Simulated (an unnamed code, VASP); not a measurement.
**Cross-check of Pt (monovacancy in Pt) between VASP and the unnamed code**

One calculation is typed for both programs; each brings its own data sets. How far apart do they land? Of the first pair: The structure shown is the start of the unnamed-code relaxation below; VASP solves that cell, so the two are compared at the walk's first step.

Program: the unnamed code. Level of theory: plane waves, with VASP 6.6.1 beside it; PBE with D3(BJ). Results are calculated unless marked as measured.

## 1. Starting point

The cell holds 63 atoms: 63 Pt. Cell: a = 11.111 Å, b = 11.111 Å, c = 11.111 Å, α = 60.0°, β = 60.0°, γ = 60.0°. It derives from Pt (Pt (Fm-3m)). Nearest the centre at fractional (0.500, 0.500, 0.500): Pt43 at 2.78 Å, Pt58 at 2.78 Å, Pt46 at 2.78 Å, Pt28 at 2.78 Å, Pt40 at 2.78 Å, Pt31 at 2.78 Å, Pt57 at 2.78 Å, Pt54 at 2.78 Å.

## 2. The unnamed code: relaxation, PBE with D3(BJ)

The unnamed code runs on its default PAW (the set named soft_2) files.

The two programs are compared at the cell with which this relaxation starts, whose forces are those of its first step.

input.yaml reads:

```yaml
relax:
  f_tol: 0.02
  max_steps: 80
  escape_saddle: false
crystal:
  lattice:
    - [0.0, 7.85635677, 7.85635677]
    - [7.85635677, 0.0, 7.85635677]
    - [7.85635677, 7.85635677, 0.0]
  atoms:
    - { symbol: Pt, position: [0.0, 0.0, 0.0] }
    - { symbol: Pt, position: [0.0, 0.0, 0.25] }
    - { symbol: Pt, position: [0.0, 0.0, 0.5] }
    - { symbol: Pt, position: [0.0, 0.0, 0.75] }
    - { symbol: Pt, position: [0.0, 0.25, 0.0] }
    - { symbol: Pt, position: [0.0, 0.25, 0.25] }
    - { symbol: Pt, position: [0.0, 0.25, 0.5] }
    - { symbol: Pt, position: [0.0, 0.25, 0.75] }
    - { symbol: Pt, position: [0.0, 0.5, 0.0] }
    - { symbol: Pt, position: [0.0, 0.5, 0.25] }
    - { symbol: Pt, position: [0.0, 0.5, 0.5] }
    - { symbol: Pt, position: [0.0, 0.5, 0.75] }
    - { symbol: Pt, position: [0.0, 0.75, 0.0] }
    - { symbol: Pt, position: [0.0, 0.75, 0.25] }
    - { symbol: Pt, position: [0.0, 0.75, 0.5] }
    - { symbol: Pt, position: [0.0, 0.75, 0.75] }
    - { symbol: Pt, position: [0.25, 0.0, 0.0] }
    - { symbol: Pt, position: [0.25, 0.0, 0.25] }
    - { symbol: Pt, position: [0.25, 0.0, 0.5] }
    - { symbol: Pt, position: [0.25, 0.0, 0.75] }
    - { symbol: Pt, position: [0.25, 0.25, 0.0] }
    - { symbol: Pt, position: [0.25, 0.25, 0.25] }
    - { symbol: Pt, position: [0.25, 0.25, 0.5] }
    - { symbol: Pt, position: [0.25, 0.25, 0.75] }
    - { symbol: Pt, position: [0.25, 0.5, 0.0] }
    - { symbol: Pt, position: [0.25, 0.5, 0.25] }
    - { symbol: Pt, position: [0.25, 0.5, 0.5] }
    - { symbol: Pt, position: [0.25, 0.5, 0.75] }
    - { symbol: Pt, position: [0.25, 0.75, 0.0] }
    - { symbol: Pt, position: [0.25, 0.75, 0.25] }
    - { symbol: Pt, position: [0.25, 0.75, 0.5] }
    - { symbol: Pt, position: [0.25, 0.75, 0.75] }
    - { symbol: Pt, position: [0.5, 0.0, 0.0] }
    - { symbol: Pt, position: [0.5, 0.0, 0.25] }
    - { symbol: Pt, position: [0.5, 0.0, 0.5] }
    - { symbol: Pt, position: [0.5, 0.0, 0.75] }
    - { symbol: Pt, position: [0.5, 0.25, 0.0] }
    - { symbol: Pt, position: [0.5, 0.25, 0.25] }
    - { symbol: Pt, position: [0.5, 0.25, 0.5] }
    - { symbol: Pt, position: [0.5, 0.25, 0.75] }
    - { symbol: Pt, position: [0.5, 0.5, 0.0] }
    - { symbol: Pt, position: [0.5, 0.5, 0.25] }
    - { symbol: Pt, position: [0.5, 0.5, 0.75] }
    - { symbol: Pt, position: [0.5, 0.75, 0.0] }
    - { symbol: Pt, position: [0.5, 0.75, 0.25] }
    - { symbol: Pt, position: [0.5, 0.75, 0.5] }
    - { symbol: Pt, position: [0.5, 0.75, 0.75] }
    - { symbol: Pt, position: [0.75, 0.0, 0.0] }
    - { symbol: Pt, position: [0.75, 0.0, 0.25] }
    - { symbol: Pt, position: [0.75, 0.0, 0.5] }
    - { symbol: Pt, position: [0.75, 0.0, 0.75] }
    - { symbol: Pt, position: [0.75, 0.25, 0.0] }
    - { symbol: Pt, position: [0.75, 0.25, 0.25] }
    - { symbol: Pt, position: [0.75, 0.25, 0.5] }
    - { symbol: Pt, position: [0.75, 0.25, 0.75] }
    - { symbol: Pt, position: [0.75, 0.5, 0.0] }
    - { symbol: Pt, position: [0.75, 0.5, 0.25] }
    - { symbol: Pt, position: [0.75, 0.5, 0.5] }
    - { symbol: Pt, position: [0.75, 0.5, 0.75] }
    - { symbol: Pt, position: [0.75, 0.75, 0.0] }
    - { symbol: Pt, position: [0.75, 0.75, 0.25] }
    - { symbol: Pt, position: [0.75, 0.75, 0.5] }
    - { symbol: Pt, position: [0.75, 0.75, 0.75] }
basis:
  ecutwfc: 420
  xc_grid: 2
hamiltonian:
  xc: pbe
  dispersion: d3bj
kpoints:
  mp_grid: { grid: [3, 3, 3] }
scf:
  occupations: { method: methfessel_paxton, width: 0.1 }
  max_iter: 120
output:
  forces: true
checkpoint:
  write: "../relax.run"
  compress: false
  write_wavefunctions: true
  write_every: 100000
```

Launch:

```
> dft run input.yaml --threads 4 --pin off --max-ram 14131MiB --backend cpu --events-out ev --progress --plain --runs-dir out
```

Numbers of over 12 decimals in the logs are rounded to 6 here.

The log of the run:

```text
Engine: dft, aarch64-unknown-linux-gnu
Pseudopotentials: kind: paw
Pseudopotential: Pt, paw, valence charge 18, recommended cutoff 420 eV (normal), Pt.paw
Functional definition: PBE
  parameter kappa = 0.804
  parameter beta = 0.066725
  exchange = pbe_x(kappa = kappa, mu = beta*pi^2/3)
  correlation = pbe_c(beta = beta)
Crystal: 63 atoms, lattice volume = 969.825 Å³
Basis set: ecut = 420 eV, 18907 PW (Γ), exchange–correlation on 150×150×150 points (8 copies of the dense FFT grid, shifted against one another)
Bands: 681, of which v1, the nominal top of the filled ones, is band 567 counted from 1 (566 counted from 0)
Symmetry: 48 space group operations
Space group: Fm-3m (ITA 225), of the structure as read, at distance tolerance 9.9e-5 Å
k-points: 4 of 27
Non-local potential: Pt, projectors of the file, l = 0: 3, l = 1: 2, l = 2: 2, l = 3: 1
PAW form: soft (Blöchl's): semilocal exchange-correlation on the pseudo side does not see the compensation charge
PAW one-centre angular grid: Pt, 590 points (default); XC on 64 Gauss nodes
Initial density: superposition of atomic densities (neutral atoms: chi_scale 0, normalization atom), corrected by the library's trained network
Initial wavefunctions: pseudopotential atomic-orbital guess
Functional: x = pbe(κ = 0.804, μ = 0.219515), c = pbe(β = 0.066725)
SCF iter   1: F=—  HF=-788996.563574 eV  |F-HF|=—  |Δ(HF+E_count)|=         —  Δρ=4.21e-3  dr2=8.49e-2  ethr=1.77e-3  ⟨swp⟩=5.0  Hψ=9087  notcnv=0  defer=195
preconditioner: auto → Kerker (q_TF=auto, 2.800 Å⁻¹)  [metal: Δε(μ)=0.013 eV  Ē_g=8.473 eV  σ=0.100 eV  W_gap=0.11  n_scr=338 (ndim 8)  ℏωp=29.9 eV  f_vac=0.005  D(μ)=139.18/eV (n_scr^D=2108)]
SCF iter   2: F=—  HF=-788996.611357 eV  |F-HF|=—  |Δ(HF+E_count)|=   4.78e-2  S|Δr|=    0.00e0  Δρ=2.20e-3  dr2=2.45e-2  ethr=7.49e-6  ⟨swp⟩=2.5  Hψ=4199  notcnv=0  defer=221
SCF iter   3: F=—  HF=-788996.621519 eV  |F-HF|=—  |Δ(HF+E_count)|=   1.02e-2  S|Δr|=    0.00e0  Δρ=2.50e-4  dr2=9.41e-4  ethr=2.16e-6  ⟨swp⟩=2.0  Hψ=3618  notcnv=0  defer=221
SCF iter   4: F=—  HF=-788996.625208 eV  |F-HF|=—  |Δ(HF+E_count)|=   3.69e-3  S|Δr|=    0.00e0  Δρ=6.07e-5  dr2=1.03e-4  ethr=8.30e-8  ⟨swp⟩=2.0  Hψ=3546  notcnv=0  defer=221
SCF iter   5: F=-788996.625207 eV  HF=-788996.625214 eV  |F-HF|=6.82e-6  |Δ(HF+E_count)|=   5.56e-6  S|Δr|=    0.00e0  Δρ=1.83e-5  dr2=9.55e-6  ethr=8.82e-10  ⟨swp⟩=3.0  Hψ=9219  notcnv=0
SCF 1 converged in 5 iterations: F = -788996.625207 eV  dr2 = 9.55e-6
  greatest PAW one-centre occupation: 1.000 electrons in one spin orbital (limit 2), on the Pt atom at site 60 (counted from 0), in its partial waves of l = 0
relax step   1: F+E_penalty+E_count = -788996.62520715 eV  Δ(F+E_penalty+E_count) = +0.000e0 eV  max|allowed force component| = 5.778e-1 eV/Å  Δτ_max = 0.0000 Å  (5 SCF iters, dr2 threshold 1.00e-5 eV, accepted)
Initial density: handed on by an earlier stage of this run
Initial wavefunctions: those handed on with the density
iter 1 solved again at ethr=2.54e-4 eV; its pass at ethr=3.10e-3 eV (dr2=2.88e0 eV) is discarded
SCF iter   1: F=—  HF=-788996.840119 eV  |F-HF|=—  |Δ(HF+E_count)|=         —  Δρ=1.42e-2  dr2=2.83e0  ethr=2.54e-4  ⟨swp⟩=1.0  Hψ=10270  notcnv=0  defer=176
preconditioner: auto → Kerker (q_TF=auto, 2.800 Å⁻¹)  [metal: Δε(μ)=0.009 eV  Ē_g=8.462 eV  σ=0.100 eV  W_gap=0.08  n_scr=338 (ndim 8)  ℏωp=29.9 eV  f_vac=0.002  D(μ)=123.17/eV (n_scr^D=1806)]
SCF iter   2: F=—  HF=-788996.742913 eV  |F-HF|=—  |Δ(HF+E_count)|=   9.72e-2  S|Δr|=    0.00e0  Δρ=7.58e-3  dr2=8.67e-1  ethr=2.50e-4  ⟨swp⟩=1.0  Hψ=2370  notcnv=0  defer=176
SCF iter   3: F=—  HF=-788996.701775 eV  |F-HF|=—  |Δ(HF+E_count)|=   4.11e-2  S|Δr|=    0.00e0  Δρ=7.16e-4  dr2=1.81e-2  ethr=7.65e-5  ⟨swp⟩=1.5  Hψ=2376  notcnv=0  defer=176
SCF iter   4: F=—  HF=-788996.704396 eV  |F-HF|=—  |Δ(HF+E_count)|=   2.62e-3  S|Δr|=    0.00e0  Δρ=2.14e-4  dr2=2.50e-3  ethr=1.60e-6  ⟨swp⟩=1.8  Hψ=2470  notcnv=0  defer=176
SCF iter   5: F=—  HF=-788996.704272 eV  |F-HF|=—  |Δ(HF+E_count)|=   1.25e-4  S|Δr|=    0.00e0  Δρ=6.20e-5  dr2=1.28e-4  ethr=2.20e-7  ⟨swp⟩=2.0  Hψ=3352  notcnv=0  defer=176
SCF iter   6: F=-788996.704257 eV  HF=-788996.704262 eV  |F-HF|=5.47e-6  |Δ(HF+E_count)|=   9.62e-6  S|Δr|=    0.00e0  Δρ=1.43e-5  dr2=7.48e-6  ethr=1.84e-9  ⟨swp⟩=2.8  Hψ=8152  notcnv=0
SCF 2 converged in 6 iterations: F = -788996.704257 eV  dr2 = 7.48e-6
  greatest PAW one-centre occupation: 1.000 electrons in one spin orbital (limit 2), on the Pt atom at site 57 (counted from 0), in its partial waves of l = 0
relax step   2: F+E_penalty+E_count = -788996.70425673 eV  Δ(F+E_penalty+E_count) = -7.905e-2 eV  max|allowed force component| = 5.788e-1 eV/Å  Δτ_max = 0.1394 Å  (6 SCF iters, dr2 threshold 2.09e-5 eV, accepted)
[...]
--- Relaxed structure (4 steps of the walk, 4 accepted, 0 SCFs on fresh bases) ---
  F+E_penalty+E_count = -788997.05310769 eV   max|allowed force component| = 1.963e-2 eV/Å
  atoms:
    - { symbol: Pt, position: [4.608867915421459e-19, 0, -3.8903751985686837e-19] }
    - { symbol: Pt, position: [2.751301379167943e-19, 2.751301379167943e-19, 0.250452] }
    - { symbol: Pt, position: [2.751301379167943e-19, 2.751301379167943e-19, 0.5] }
    - { symbol: Pt, position: [2.751301379167943e-19, 2.751301379167943e-19, 0.749548] }
    - { symbol: Pt, position: [0.0, 0.250452, 0.0] }
    - { symbol: Pt, position: [-0.00192645, 0.250909, 0.250909] }
    - { symbol: Pt, position: [-0.00192645, 0.250909, 0.500107] }
    - { symbol: Pt, position: [2.7755575615628914e-17, 0.250452, 0.749548] }
    - { symbol: Pt, position: [0.0, 0.5, 0.0] }
    - { symbol: Pt, position: [-0.00192645, 0.500107, 0.250909] }
    - { symbol: Pt, position: [0.0, 0.5, 0.5] }
    - { symbol: Pt, position: [0.00192645, 0.499893, 0.749091] }
    - { symbol: Pt, position: [0.0, 0.749548, 0.0] }
    - { symbol: Pt, position: [0.0, 0.749548, 0.250452] }
    - { symbol: Pt, position: [0.00192645, 0.749091, 0.499893] }
    - { symbol: Pt, position: [0.00192645, 0.749091, 0.749091] }
    - { symbol: Pt, position: [0.250452, 0.0, 0.0] }
    - { symbol: Pt, position: [0.250909, -0.00192645, 0.250909] }
    - { symbol: Pt, position: [0.250909, -0.00192645, 0.500107] }
    - { symbol: Pt, position: [0.250452, 2.7755575615628914e-17, 0.749548] }
    - { symbol: Pt, position: [0.250909, 0.250909, -0.00192645] }
    - { symbol: Pt, position: [0.25, 0.25, 0.25] }
    - { symbol: Pt, position: [0.250909, 0.250909, 0.500107] }
    - { symbol: Pt, position: [0.250614, 0.250614, 0.749386] }
[...]
- { symbol: Pt, position: [0.749091, 0.499893, 0.00192645] }
    - { symbol: Pt, position: [0.742769, 0.5, 0.257231] }
    - { symbol: Pt, position: [0.742769, 0.5, 0.5] }
    - { symbol: Pt, position: [0.749091, 0.499893, 0.749091] }
    - { symbol: Pt, position: [0.749091, 0.749091, 0.00192645] }
    - { symbol: Pt, position: [0.749386, 0.749386, 0.250614] }
    - { symbol: Pt, position: [0.749091, 0.749091, 0.499893] }
    - { symbol: Pt, position: [0.750000, 0.750000, 0.750000] }
```

The job ended after 4.6 min (4 threads of Arm Neoverse V1, shared host; peak memory 11 GiB).

Reading the cycles: dr2 is the Hartree energy of the density residual (eV), the measure of convergence; HF is the Harris–Foulkes estimate of the energy, which meets the free energy F at convergence.

## 3. VASP: single point, PBE with D3(BJ), start cell, pair 1

The same cell, functional, mesh and smearing now go to VASP, with its own data sets.

Lines of VASP's logs that name or quote its potential files are left out.

INCAR reads:

```
SYSTEM = Pt
PREC = Accurate
ENCUT = 400
EDIFF = 1E-06
NELM = 120
ISMEAR = 1
SIGMA = 0.1
LREAL = Auto
ALGO = Normal
GGA = PE
IVDW = 12
NBANDS = 368
LASPH = .TRUE.
LORBIT = 11
LWAVE = .FALSE.
LCHARG = .FALSE.
ISIF = 2
GGA_COMPAT = .FALSE.
KPAR = 4
```

POSCAR reads:

```
Pt
1.0
    0.0000000000      7.8563567737      7.8563567737
    7.8563567737      0.0000000000      7.8563567737
    7.8563567737      7.8563567737      0.0000000000
Pt
63
Direct
    0.0000000000      0.0000000000      0.0000000000
    0.0000000000      0.0000000000      0.2499999610
    0.0000000000      0.0000000000      0.5000000000
    0.0000000000      0.0000000000      0.7500000390
    0.0000000000      0.2499999610      0.0000000000
    0.9999999718      0.2499999964      0.2499999964
    0.9999999718      0.2499999964      0.5000000354
    0.0000000000      0.2499999610      0.7500000390
    0.0000000000      0.5000000000      0.0000000000
    0.9999999718      0.5000000354      0.2499999964
    0.0000000000      0.5000000000      0.5000000000
    0.0000000282      0.4999999646      0.7500000036
    0.0000000000      0.7500000390      0.0000000000
    0.0000000000      0.7500000390      0.2499999610
    0.0000000282      0.7500000036      0.4999999646
    0.0000000282      0.7500000036      0.7500000036
    0.2499999610      0.0000000000      0.0000000000
    0.2499999964      0.9999999718      0.2499999964
    0.2499999964      0.9999999718      0.5000000354
    0.2499999610      0.0000000000      0.7500000390
    0.2499999964      0.2499999964      0.9999999718
    0.2500000000      0.2500000000      0.2500000000
    0.2499999964      0.2499999964      0.5000000354
    0.2499999928      0.2499999928      0.7500000072
    0.2499999964      0.5000000354      0.9999999718
    0.2499999964      0.5000000354      0.2499999964
    0.2500000246      0.5000000000      0.5000000000
    0.2500000246      0.5000000000      0.7499999754
    0.2499999610      0.7500000390      0.0000000000
    0.2499999928      0.7500000072      0.2499999928
    0.2500000246      0.7499999754      0.5000000000
    0.2499999928      0.7500000072      0.7500000072
    0.5000000000      0.0000000000      0.0000000000
    0.5000000354      0.9999999718      0.2499999964
    0.5000000000      0.0000000000      0.5000000000
    0.4999999646      0.0000000282      0.7500000036
    0.5000000354      0.2499999964      0.9999999718
    0.5000000354      0.2499999964      0.2499999964
    0.5000000000      0.2500000246      0.5000000000
    0.5000000000      0.2500000246      0.7499999754
    0.5000000000      0.5000000000      0.0000000000
    0.5000000000      0.5000000000      0.2500000246
    0.5000000000      0.5000000000      0.7499999754
    0.4999999646      0.7500000036      0.0000000282
    0.5000000000      0.7499999754      0.2500000246
    0.5000000000      0.7499999754      0.5000000000
    0.4999999646      0.7500000036      0.7500000036
    0.7500000390      0.0000000000      0.0000000000
    0.7500000390      0.0000000000      0.2499999610
    0.7500000036      0.0000000282      0.4999999646
    0.7500000036      0.0000000282      0.7500000036
    0.7500000390      0.2499999610      0.0000000000
    0.7500000072      0.2499999928      0.2499999928
    0.7499999754      0.2500000246      0.5000000000
    0.7500000072      0.2499999928      0.7500000072
    0.7500000036      0.4999999646      0.0000000282
    0.7499999754      0.5000000000      0.2500000246
    0.7499999754      0.5000000000      0.5000000000
    0.7500000036      0.4999999646      0.7500000036
    0.7500000036      0.7500000036      0.0000000282
    0.7500000072      0.7500000072      0.2499999928
    0.7500000036      0.7500000036      0.4999999646
    0.7500000000      0.7500000000      0.7500000000
```

KPOINTS reads:

```
Automatic mesh
0
Gamma
3 3 3
0 0 0
```

PAW data sets: Pt (PBE family, release 64).

Launch:

```
> mpirun -np 8 vasp_std
```

The log of the run:

```text
[banner, memory and clock lines left out]
running    8 mpi-ranks, on    1 nodes
[...]
|                                                                             |
|           W    W    AA    RRRRR   N    N  II  N    N   GGGG   !!!           |
|           W    W   A  A   R    R  NN   N  II  NN   N  G    G  !!!           |
|           W    W  A    A  R    R  N N  N  II  N N  N  G       !!!           |
|           W WW W  AAAAAA  RRRRR   N  N N  II  N  N N  G  GGG   !            |
|           WW  WW  A    A  R   R   N   NN  II  N   NN  G    G                |
|           W    W  A    A  R    R  N    N  II  N    N   GGGG   !!!           |
|                                                                             |
|     For optimal performance we recommend to set                             |
|       NCORE = 2 up to number-of-cores-per-socket                            |
|     NCORE specifies how many cores store one orbital (NPAR=cpu/NCORE).      |
|     This setting can greatly improve the performance of VASP for DFT.       |
|     The default, NCORE=1 might be grossly inefficient on modern             |
|     multi-core architectures or massively parallel machines. Do your        |
|     Unfortunately you need to use the default for GW and RPA                |
|     calculations (for HF NCORE is supported but not extensively tested      |
|     yet).                                                                   |
|                                                                             |

 LDA part: xc-table for (Slater+PW92), standard interpolation
 POSCAR, INCAR and KPOINTS ok, starting setup
[...]
entering main loop
       N       E                     dE             d eps       ncg     rms          rms(c)
DAV:   1     0.367605674604E+04    0.36761E+04   -0.27402E+05  2952   0.134E+03
DAV:   2    -0.203350556539E+03   -0.38794E+04   -0.36906E+04  3144   0.325E+02
DAV:   3    -0.399838681657E+03   -0.19649E+03   -0.17610E+03  3384   0.632E+01
DAV:   4    -0.406473974717E+03   -0.66353E+01   -0.64938E+01  3400   0.111E+01
[...]
DAV:  19    -0.382865364493E+03    0.20728E-04   -0.57968E-05  3296   0.233E-02    0.303E-02
DAV:  20    -0.382865365656E+03   -0.11633E-05   -0.11392E-05  3192   0.980E-03    0.206E-02
DAV:  21    -0.382865365878E+03   -0.22246E-06   -0.54911E-06  2736   0.838E-03
   1 F= -.43093926E+03 E0= -.43091130E+03  d E =-.838680E-01
```

Parts of OUTCAR (step 3):

```text
 Edisp (eV)  -48.07389

  Total     -10.33248   -10.33248   -10.33248    -0.00000    -0.00000     0.00000
  in kB     -17.06953   -17.06953   -17.06953    -0.00000    -0.00000     0.00000
  external pressure =      -17.07 kB  Pullay stress =        0.00 kB

 POSITION                                       TOTAL-FORCE (eV/Angst)
 -----------------------------------------------------------------------------------
      0.00000      0.00000      0.00000         0.000000     -0.000000      0.000000
      1.96409      1.96409      0.00000         0.023870      0.023870      0.000000
      3.92818      3.92818      0.00000         0.000000     -0.000000      0.000000
      5.89227      5.89227      0.00000        -0.023870     -0.023870      0.000000
      1.96409      0.00000      1.96409         0.023870     -0.000000      0.023870
      3.92818      9.82045      9.82045         0.068930     -0.040381     -0.040381
      5.89227     11.78454      9.82045         0.040381     -0.068930     -0.040381
      7.85636      5.89227      1.96409         0.000000     -0.023870      0.023870
      3.92818      0.00000      3.92818         0.000000     -0.000000      0.000000
      5.89227      9.82045     11.78454         0.040381     -0.040381     -0.068930
      7.85636      3.92818      3.92818         0.000000     -0.000000      0.000000
      9.82045      5.89227      3.92818        -0.040381      0.040381      0.068930
      5.89227      0.00000      5.89227        -0.023870     -0.000000     -0.023870
      7.85636      1.96409      5.89227         0.000000      0.023870     -0.023870
[...]
-----------------------------------------------------------------------------------
    total drift:                               -0.000000     -0.000000      0.000000

  FREE ENERGIE OF THE ION-ELECTRON SYSTEM (eV)
  ---------------------------------------------------
  free  energy   TOTEN  =      -430.9392558155 eV

  energy  without entropy=     -430.8553878622  energy(sigma->0) =     -430.91129983

[... 1 further part left out ...]
```

The run ends at a pressure of -1.71 GPa, with forces up to 0.80 eV/Å.

## 4. Comparison

Known differences besides the potentials themselves: the data sets hold 1134 valence electrons in the unnamed code (on its default PAW (the set named soft_2) files) and 630 in VASP; the cutoff is 420 eV in the unnamed code and 400 eV in VASP (PREC = Accurate, projectors in real space). Total energies have different zeros and are not compared.

Forces on 7 of the 63 atoms, those with the largest forces and the largest differences (eV/Å; atoms numbered as in POSCAR):

```
atom        unnamed x, y, z           VASP x, y, z
Pt27    0.000, 0.578, 0.578    0.000, 0.569, 0.569
Pt28   -0.578, 0.000, 0.578   -0.569, 0.000, 0.569
Pt31   -0.578, 0.578, 0.000   -0.569, 0.569, 0.000
Pt40   0.000, -0.578, 0.578   0.000, -0.569, 0.569
Pt42    0.578, 0.578, 0.000    0.569, 0.569, 0.000
Pt43  -0.578, -0.578, 0.000  -0.569, -0.569, 0.000
Pt45   0.000, 0.578, -0.578   0.000, 0.569, -0.569
```

The forces differ by 3.1 meV/Å r.m.s., which is 1.5 % of the r.m.s. force of 0.210 eV/Å (both taken over all components). VASP's last cycles still show a density residual of 2e-03, so its state may not be settled.

## 5. The unnamed code: relaxation, PBE with D3(BJ)

This run makes the geometry at which the two programs are then compared.

The structure compared here is the end of the unnamed-code relaxation.

This is the run of step 2 again, met here at its other cell.

(Part 1 of 2 ends here.)

[Lines on the potential files, build, host, timing and source positions are cut from VASP's logs without a mark.]

[Logs are printed without paths, hosts, clocks, repeated set-up lines and the standing remarks that a program may print on its own settings, such as how far it seeks lower states.]

[Hosts, paths, dates, database ids (printed as entryN), source tags and the programs' standing remarks are cut or masked in the printed files.]

[VASP runs that did not converge can be left out without a line of their own.]
